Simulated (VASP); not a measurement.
# YIn3 (Pm-3m) in VASP: a series of runs

Runs on YIn3. Level: r2SCAN. Tasks: single point.

All numbers are computed with VASP 6.6.1; they aren't measurements. Logs are shortened: lines on timing, memory, paths and dates and some standing lists are left out, and cuts for length are marked.

**1. The cell of the first run**

Symmetry: Pm-3m, No. 221, cubic system. Conventional cell: a = 4.525 Å, b = 4.525 Å, c = 4.525 Å, α = 90.00°, β = 90.00°, γ = 90.00°. Within 4.2 Å of Y (site symmetry m-3m) lie 12 In at 3.20 Å. In (site symmetry 4/mmm) has 4 Y at 3.20 Å and 8 In at 3.20 Å within 4.2 Å.

**2. Single point, r2SCAN**

POSCAR

```
YIn3
1.0
    4.5254872000      0.0000000000      0.0000000000
    0.0000000000      4.5254872000      0.0000000000
    0.0000000000      0.0000000000      4.5254872000
Y In
1 3
Direct
    0.0000000000      0.0000000000      0.0000000000
    0.0000000000      0.5000000000      0.5000000000
    0.5000000000      0.0000000000      0.5000000000
    0.5000000000      0.5000000000      0.0000000000
```

INCAR.step1

```
ALGO     = Normal         # electronic algorithm
EDIFF    = 1E-4           # SCF threshold, eV
ENCUT    = 520            # plane-wave cutoff, eV
GGA      = PE             # functional
ISMEAR   = -1             # smearing method
LASPH    = T              # aspherical terms in the spheres
LCHARG   = F              # write CHGCAR
LREAL    = F              # projectors in reciprocal space
LWAVE    = T              # write WAVECAR
NBANDS   = 33             # bands
NELM     = 60             # most SCF steps
PREC     = Accurate       # precision mode
SIGMA    = 0.1            # smearing width, eV
```

INCAR.step2

```
ALGO     = Normal         # electronic algorithm
EDIFF    = 1E-7           # SCF threshold, eV
ENCUT    = 520            # plane-wave cutoff, eV
ISIF     = 2              # what is computed and relaxed
ISMEAR   = -1             # smearing method
ISTART   = 1            
LASPH    = T              # aspherical terms in the spheres
LCHARG   = F              # write CHGCAR
LMIXTAU  = T            
LREAL    = F              # projectors in reciprocal space
LWAVE    = F              # write WAVECAR
METAGGA  = R2SCAN         # meta-GGA
NBANDS   = 33             # bands
NELM     = 60             # most SCF steps
PREC     = Accurate       # precision mode
SIGMA    = 0.1            # smearing width, eV
```

KPOINTS

```
k-points
0
Gamma
  7 7 7
```

Potentials or basis: VASP PAW PBE potentials, release 64 (Y_sv, In_d).

Started as:

```sh
$ cat potpaw_PBE.64/Y_sv/POTCAR potpaw_PBE.64/In_d/POTCAR > POTCAR
$ cp INCAR.step1 INCAR
$ mpirun -np 1 vasp_std > vasp.out
$ cp INCAR.step2 INCAR
$ mpirun -np 1 vasp_std > vasp.out
```

OUTCAR:

```text
EDIFF = 1E-7
   ENCUT = 520
   ISIF = 2
   ISMEAR = -1
   ISTART = 1
   LASPH = T
   LREAL = F
   METAGGA = R2SCAN
   NELM = 60
   PREC = Accurate

 ion  position               nearest neighbor table
   1  0.000  0.000  0.000-   2 3.20   3 3.20   4 3.20   2 3.20   3 3.20   2 3.20   4 3.20   2 3.20
                             3 3.20   4 3.20   3 3.20   4 3.20
   2  0.000  0.500  0.500-   1 3.20   3 3.20   4 3.20   1 3.20   4 3.20   1 3.20   3 3.20   1 3.20
                             3 3.20   4 3.20   4 3.20   3 3.20
   3  0.500  0.000  0.500-   1 3.20   2 3.20   4 3.20   1 3.20   4 3.20   2 3.20   4 3.20   4 3.20
                             1 3.20   2 3.20   1 3.20   2 3.20
   4  0.500  0.500  0.000-   1 3.20   2 3.20   3 3.20   2 3.20   3 3.20   1 3.20   3 3.20   3 3.20
                             1 3.20   2 3.20   2 3.20   1 3.20

  LATTYP: Found a simple cubic cell.
 ALAT       =     4.5254872000

  Lattice vectors:

 A1 = (   4.5254872000,   0.0000000000,   0.0000000000)
 A2 = (   0.0000000000,   4.5254872000,   0.0000000000)
 A3 = (   0.0000000000,   0.0000000000,   4.5254872000)

Analysis of symmetry for initial positions (statically):
=====================================================================
 Subroutine PRICEL returns:
 Original cell was already a primitive cell.

 Routine SETGRP: Setting up the symmetry group for a
 simple cubic supercell.

 Subroutine GETGRP returns: Found 48 space group operations
 (whereof 48 operations were pure point group operations)
 out of a pool of 48 trial point group operations.

The static configuration has the point symmetry O_h .

Analysis of symmetry for dynamics (positions and initial velocities):
=====================================================================
 Subroutine PRICEL returns:
 Original cell was already a primitive cell.

 Routine SETGRP: Setting up the symmetry group for a
 simple cubic supercell.

 Subroutine GETGRP returns: Found 48 space group operations
 (whereof 48 operations were pure point group operations)
 out of a pool of 48 trial point group operations.

The dynamic configuration has the point symmetry O_h .

 Subroutine INISYM returns: Found 48 space group operations
 (whereof 48 operations are pure point group operations),
 and found     1 'primitive' translations
[... 88 lines left out ...]
   ISPIN  =      1    spin polarized calculation?
   LNONCOLLINEAR =      F non collinear calculations
   LSORBIT =      F    spin-orbit coupling
   LASPH  =      T    aspherical Exc in radial PAW
   ENCUT  =  520.0 eV  38.22 Ry    6.18 a.u.   8.41  8.41  8.41*2*pi/ulx,y,z
   NELM   =     60;   NELMIN=  2; NELMDL=  0     # of ELM steps
   EDIFF  = 0.1E-06   stopping-criterion for ELM
   LREAL  =      F    real-space projection
   EDIFFG = 0.1E-05   stopping-criterion for IOM
   NSW    =      0    number of steps for IOM
   IBRION =     -1    ionic relax: 0-MD 1-quasi-New 2-CG
   NFREE  =      0    steps in history (QN), initial steepest desc. (CG)
   ISIF   =      2    stress and relaxation
   ISYM   =      2    0-nonsym 1-usesym 2-fastsym
   POTIM  = 0.5000    time-step for ionic-motion
   TEBEG  =    0.0;   TEEND  =   0.0 temperature during run
   PSTRESS=    0.0 pullay stress
   NELECT =      50.0000    total number of electrons
   NUPDOWN=      -1.0000    fix difference up-down
   EMIN   =  10.00;   EMAX   =-10.00  energy-range for DOS
   EFERMI =   0.00;   METHOD = LEGACY
   ISMEAR =    -1;   SIGMA  =   0.10  broadening in eV -4-tet -1-fermi 0-gaus
   EFERMI_NEDOS =   21; number of points for ismear=-14 and -15
   IALGO  =     38    algorithm
   IMIX   =      4    mixing-type and parameters
     AMIX     =   0.40;   BMIX     =  1.00
     AMIX_MAG =   1.60;   BMIX_MAG =  1.00
  volume/ion in A,a.u.               =      23.17       156.36
  Fermi-wavevector in a.u.,A,eV,Ry     =   1.332701  2.518440 24.165209  1.776093
  Thomas-Fermi vector in A             =   2.461616
   LORBIT       =      0    0 simple, 1 ext, 2 COOP (PROOUT), +10 PAW based schemes
   METAGGA = R2SCAN    functional components
   LHFCALC =     F    Hartree Fock is set to
   AEXX    =    0.0000 exact exchange contribution
   IVDW    =     0    specifies the selected vdW correction
   LEPSILON=     F    determine dielectric tensor
   LRPA    =     F    only Hartree local field effects (RPA)
 non-spin polarized calculation
  energy-cutoff  :      520.00
  volume of cell :       92.68
 maximum number of plane-waves:      2517
 NGX is ok and might be reduce to    36
   NGX = 17   NGY = 17   NGZ = 17

 number of electron      50.0000041 magnetization

 Free energy of the ion-electron system (eV)
  ---------------------------------------------------
  ext. energy  EPLUGINS =         0.00000000
  ---------------------------------------------------
  free energy    TOTEN  =       -90.09682977 eV

  energy without entropy =      -90.03057586  energy(sigma->0) =      -90.06370281

 E-fermi :   8.0452     XC(G=0): -11.7512

 val. band max:        7.9627264360   @ k =   0.1429   0.1429   0.0000
 cond. band min:       8.0461228566   @ k =   0.4286   0.2857   0.0000
 fundamental gap:      0.0833964207
 Fermi energy:         8.0451643376

 k-point     1 :       0.0000    0.0000    0.0000
  band No.  band energies     occupation
      1     -36.1318      2.00000
      2     -15.5353      2.00000
      3     -15.5353      2.00000
      4     -15.5353      2.00000
      5      -7.4808      2.00000
      6      -7.4808      2.00000
[... 709 lines left out ...]
     32      12.9858      0.00000
     33      16.9061      0.00000

------------------------ aborting loop because EDIFF is reached ----------------------------------------

  FORCE on cell =-STRESS in cart. coord.  units (eV):
  Direction    XX          YY          ZZ          XY          YZ          ZX
  --------------------------------------------------------------------------------------
  -------------------------------------------------------------------------------------
  Total        2.4376569      2.4376569      2.4376569      0.0000000      0.0000000     -0.0000000
  in kB       42.1392824     42.1392824     42.1392824      0.0000000      0.0000000     -0.0000000
  external PRESSURE =      42.1392824 kB  Pullay stress =       0.0000000 kB

 VOLUME and BASIS-vectors are now :
 -----------------------------------------------------------------------------
  energy-cutoff  :      520.00
  volume of cell :       92.68
      direct lattice vectors                 reciprocal lattice vectors
     4.525487200  0.000000000  0.000000000     0.220970684  0.000000000  0.000000000
     0.000000000  4.525487200  0.000000000     0.000000000  0.220970684  0.000000000
     0.000000000  0.000000000  4.525487200     0.000000000  0.000000000  0.220970684

 POSITION                                       TOTAL-FORCE (eV/Angst)
 -----------------------------------------------------------------------------------
      0.00000      0.00000      0.00000         0.000000      0.000000      0.000000
      0.00000      2.26274      2.26274         0.000000      0.000000      0.000000
      2.26274      0.00000      2.26274         0.000000      0.000000      0.000000
      2.26274      2.26274      0.00000         0.000000      0.000000      0.000000
 -----------------------------------------------------------------------------------
    total drift:                                0.000000      0.000000      0.000000

  FREE ENERGIE OF THE ION-ELECTRON SYSTEM (eV)
  ---------------------------------------------------
  free  energy   TOTEN  =       -90.0968297670 eV

  energy  without entropy=      -90.0305758550  energy(sigma->0) =      -90.06370281
```

OSZICAR.step1:

```text
N       E                     dE             d eps       ncg     rms          rms(c)
DAV:   1     0.486505173197E+03    0.48651E+03   -0.24165E+04  1320   0.208E+03
DAV:   2     0.309372663522E+02   -0.45557E+03   -0.44358E+03  1328   0.486E+02
DAV:   3    -0.139096534739E+02   -0.44847E+02   -0.43924E+02  1595   0.170E+02
DAV:   4    -0.161402154326E+02   -0.22306E+01   -0.22027E+01  2126   0.356E+01
DAV:   5    -0.162003050355E+02   -0.60090E-01   -0.60056E-01  1927   0.455E+00    0.267E+01
DAV:   6    -0.158152492940E+02    0.38506E+00   -0.57381E-01  1774   0.750E+00    0.163E+01
DAV:   7    -0.157395655894E+02    0.75684E-01   -0.58465E-01  2006   0.634E+00    0.282E+00
DAV:   8    -0.157307300513E+02    0.88355E-02   -0.88412E-02  1633   0.258E+00    0.535E-01
DAV:   9    -0.157301815626E+02    0.54849E-03   -0.61316E-03  1836   0.514E-01    0.153E-01
DAV:  10    -0.157302221127E+02   -0.40550E-04   -0.42638E-04  1415   0.131E-01
   1 F= -.15730222E+02 E0= -.15696014E+02  d E =-.684169E-01
```

It took 3.6 min on 1 thread of Intel Xeon Platinum 8488C (Sapphire Rapids), shared host; peak memory 0.25 GiB.

Results:

```yaml
Free_energy: -90.0968 eV
Pressure: 4.2 GPa
Band_gap_on_the_k_mesh: zero (bands 25 and 26 overlap by 2.91 eV)
```

Caveat: the cell stands under pressure; the PAW data sets were made with another functional, which shifts forces and pressure a little; spin-orbit coupling is left out, which moves the levels of the heavy elements.

**3. Single point, r2SCAN**

This run uses another cell than the first one, of 23.66 Å³/atom.

POSCAR

```
YIn3
1.0
    4.5573578800      0.0000000000      0.0000000000
    0.0000000000      4.5573578800      0.0000000000
    0.0000000000      0.0000000000      4.5573578800
Y In
1 3
Direct
    0.0000000000      0.0000000000      0.0000000000
    0.0000000000      0.5000000000      0.5000000000
    0.5000000000      0.0000000000      0.5000000000
    0.5000000000      0.5000000000      0.0000000000
```

INCAR.step1

```
SYSTEM = YIn3
  PREC = Accurate
  ENCUT = 520
  ISMEAR = -1
  SIGMA = 0.1
  LREAL = .FALSE.
  LASPH = .TRUE.
  NELM = 80
  NBANDS = 33
  GGA = PE
  ALGO = Normal
  EDIFF = 1E-4
  LWAVE = .TRUE.
  LCHARG = .FALSE.
```

INCAR.step2

```
SYSTEM = YIn3
  PREC = Accurate
  ENCUT = 520
  EDIFF = 1E-6
  ISMEAR = -1
  SIGMA = 0.1
  LREAL = .FALSE.
  LASPH = .TRUE.
  NELM = 80
  ALGO = Normal
  ISIF = 2
  LWAVE = .FALSE.
  LCHARG = .FALSE.
  METAGGA = R2SCAN
  LMIXTAU = .TRUE.
  NBANDS = 33
  ISTART = 1
```

KPOINTS

```
regular mesh
0
G
  7 7 7
  0 0 0
```

Potentials or basis: VASP PAW PBE potentials, release 64 (Y_sv, In_d).

Started as:

```sh
$ cat potpaw_PBE.64/Y_sv/POTCAR potpaw_PBE.64/In_d/POTCAR > POTCAR
$ cp INCAR.step1 INCAR
$ mpirun -np 1 vasp_std > vasp.out
$ cp INCAR.step2 INCAR
$ mpirun -np 1 vasp_std > vasp.out
```

Wall time 3.2 min (1 thread of Intel Xeon Platinum 8488C (Sapphire Rapids), shared host); peak memory 0.25 GiB.

It converged, with:

```yaml
Free_energy: -90.1400 eV
Pressure: 2.7 GPa
Band_gap_on_the_k_mesh: zero (bands 25 and 26 overlap by 2.86 eV)
```

Levels at points of the mesh, in eV from the Fermi level:
```tsv
k point	band 22	band 23	band 24	band 25	band 26	band 27	band 28	band 29
(0.00, 0.00, 0.00)	-2.90	-1.85	-1.85	-1.85	2.29	2.29	2.29	3.22
```

Caveat: the PAW data sets were made with another functional, which shifts forces and pressure a little; spin-orbit coupling is left out, which moves the levels of the heavy elements.

**4. Single point, r2SCAN**

This run uses another cell than the first one, of 24.16 Å³/atom.

POSCAR

```
YIn3
1.0
    4.5887889300      0.0000000000      0.0000000000
    0.0000000000      4.5887889300      0.0000000000
    0.0000000000      0.0000000000      4.5887889300
Y In
1 3
Direct
    0.0000000000      0.0000000000      0.0000000000
    0.0000000000      0.5000000000      0.5000000000
    0.5000000000      0.0000000000      0.5000000000
    0.5000000000      0.5000000000      0.0000000000
```

INCAR.step1

```
SYSTEM = YIn3
ALGO = Normal
EDIFF = 1E-4
ENCUT = 520
GGA = PE
ISMEAR = -1
LASPH = .True.
LCHARG = .False.
LREAL = .False.
LWAVE = .True.
NBANDS = 33
NELM = 60
PREC = Accurate
SIGMA = 0.1
```

INCAR.step2

```
SYSTEM = YIn3
ALGO = Normal
EDIFF = 1E-6
ENCUT = 520
ISIF = 2
ISMEAR = -1
ISTART = 1
LASPH = .True.
LCHARG = .True.
LELF = .True.
LMIXTAU = .True.
LREAL = .False.
LVHAR = .True.
LWAVE = .False.
METAGGA = R2SCAN
NBANDS = 33
NELM = 60
PREC = Accurate
SIGMA = 0.1
```

KPOINTS

```
k-points
0
Gamma
  7 7 7
  0 0 0
```

Started as:

```sh
$ cat potpaw_PBE.64/Y_sv/POTCAR potpaw_PBE.64/In_d/POTCAR > POTCAR
$ cp INCAR.step1 INCAR
$ mpirun -np 1 vasp_std > vasp.out
$ cp INCAR.step2 INCAR
$ mpirun -np 1 vasp_std > vasp.out
```

Run time: 3.5 min. Hardware: 1 thread of Intel Xeon Platinum 8488C (Sapphire Rapids), shared host; peak memory 0.25 GiB.

It converged, with:

```yaml
Free_energy: -90.1651 eV
Pressure: 1.2 GPa
Band_gap_on_the_k_mesh: zero (bands 25 and 26 overlap by 2.81 eV)
```

Levels at points of the mesh, in eV from the Fermi level:
```csv
k point,band 21,band 22,band 23,band 24,band 25,band 26,band 27,band 28,band 29,band 30
"(0.00, 0.00, 0.00)",-2.89,-2.89,-1.80,-1.80,-1.80,2.26,2.26,2.26,3.17,4.06
```

Caveat: the PAW data sets were made with another functional, which shifts forces and pressure a little; spin-orbit coupling is left out, which moves the levels of the heavy elements.

**5. Summary**

| cell | gap on the mesh (eV) | pressure (GPa) |
| --- | --- | --- |
| a = 4.525 Å, 4 atoms | none | 4.2 |
| a = 4.557 Å, 4 atoms | none | 2.7 |
| a = 4.589 Å, 4 atoms | none | 1.2 |

Alike in all rows: task single point; level r2SCAN; potentials or basis VASP PAW PBE potentials, release 64 (Y_sv, In_d); no spin polarisation; k mesh 7 × 7 × 7; cutoff (eV) 520; smearing fermi-dirac 0.1 eV.

Caveats: the PAW data sets were made with another functional, which shifts forces and pressure a little; spin-orbit coupling is left out, which moves the levels of the heavy elements; the cell stands under pressure (at least some runs).

Absolute energies hang on the potentials; compare differences alone.
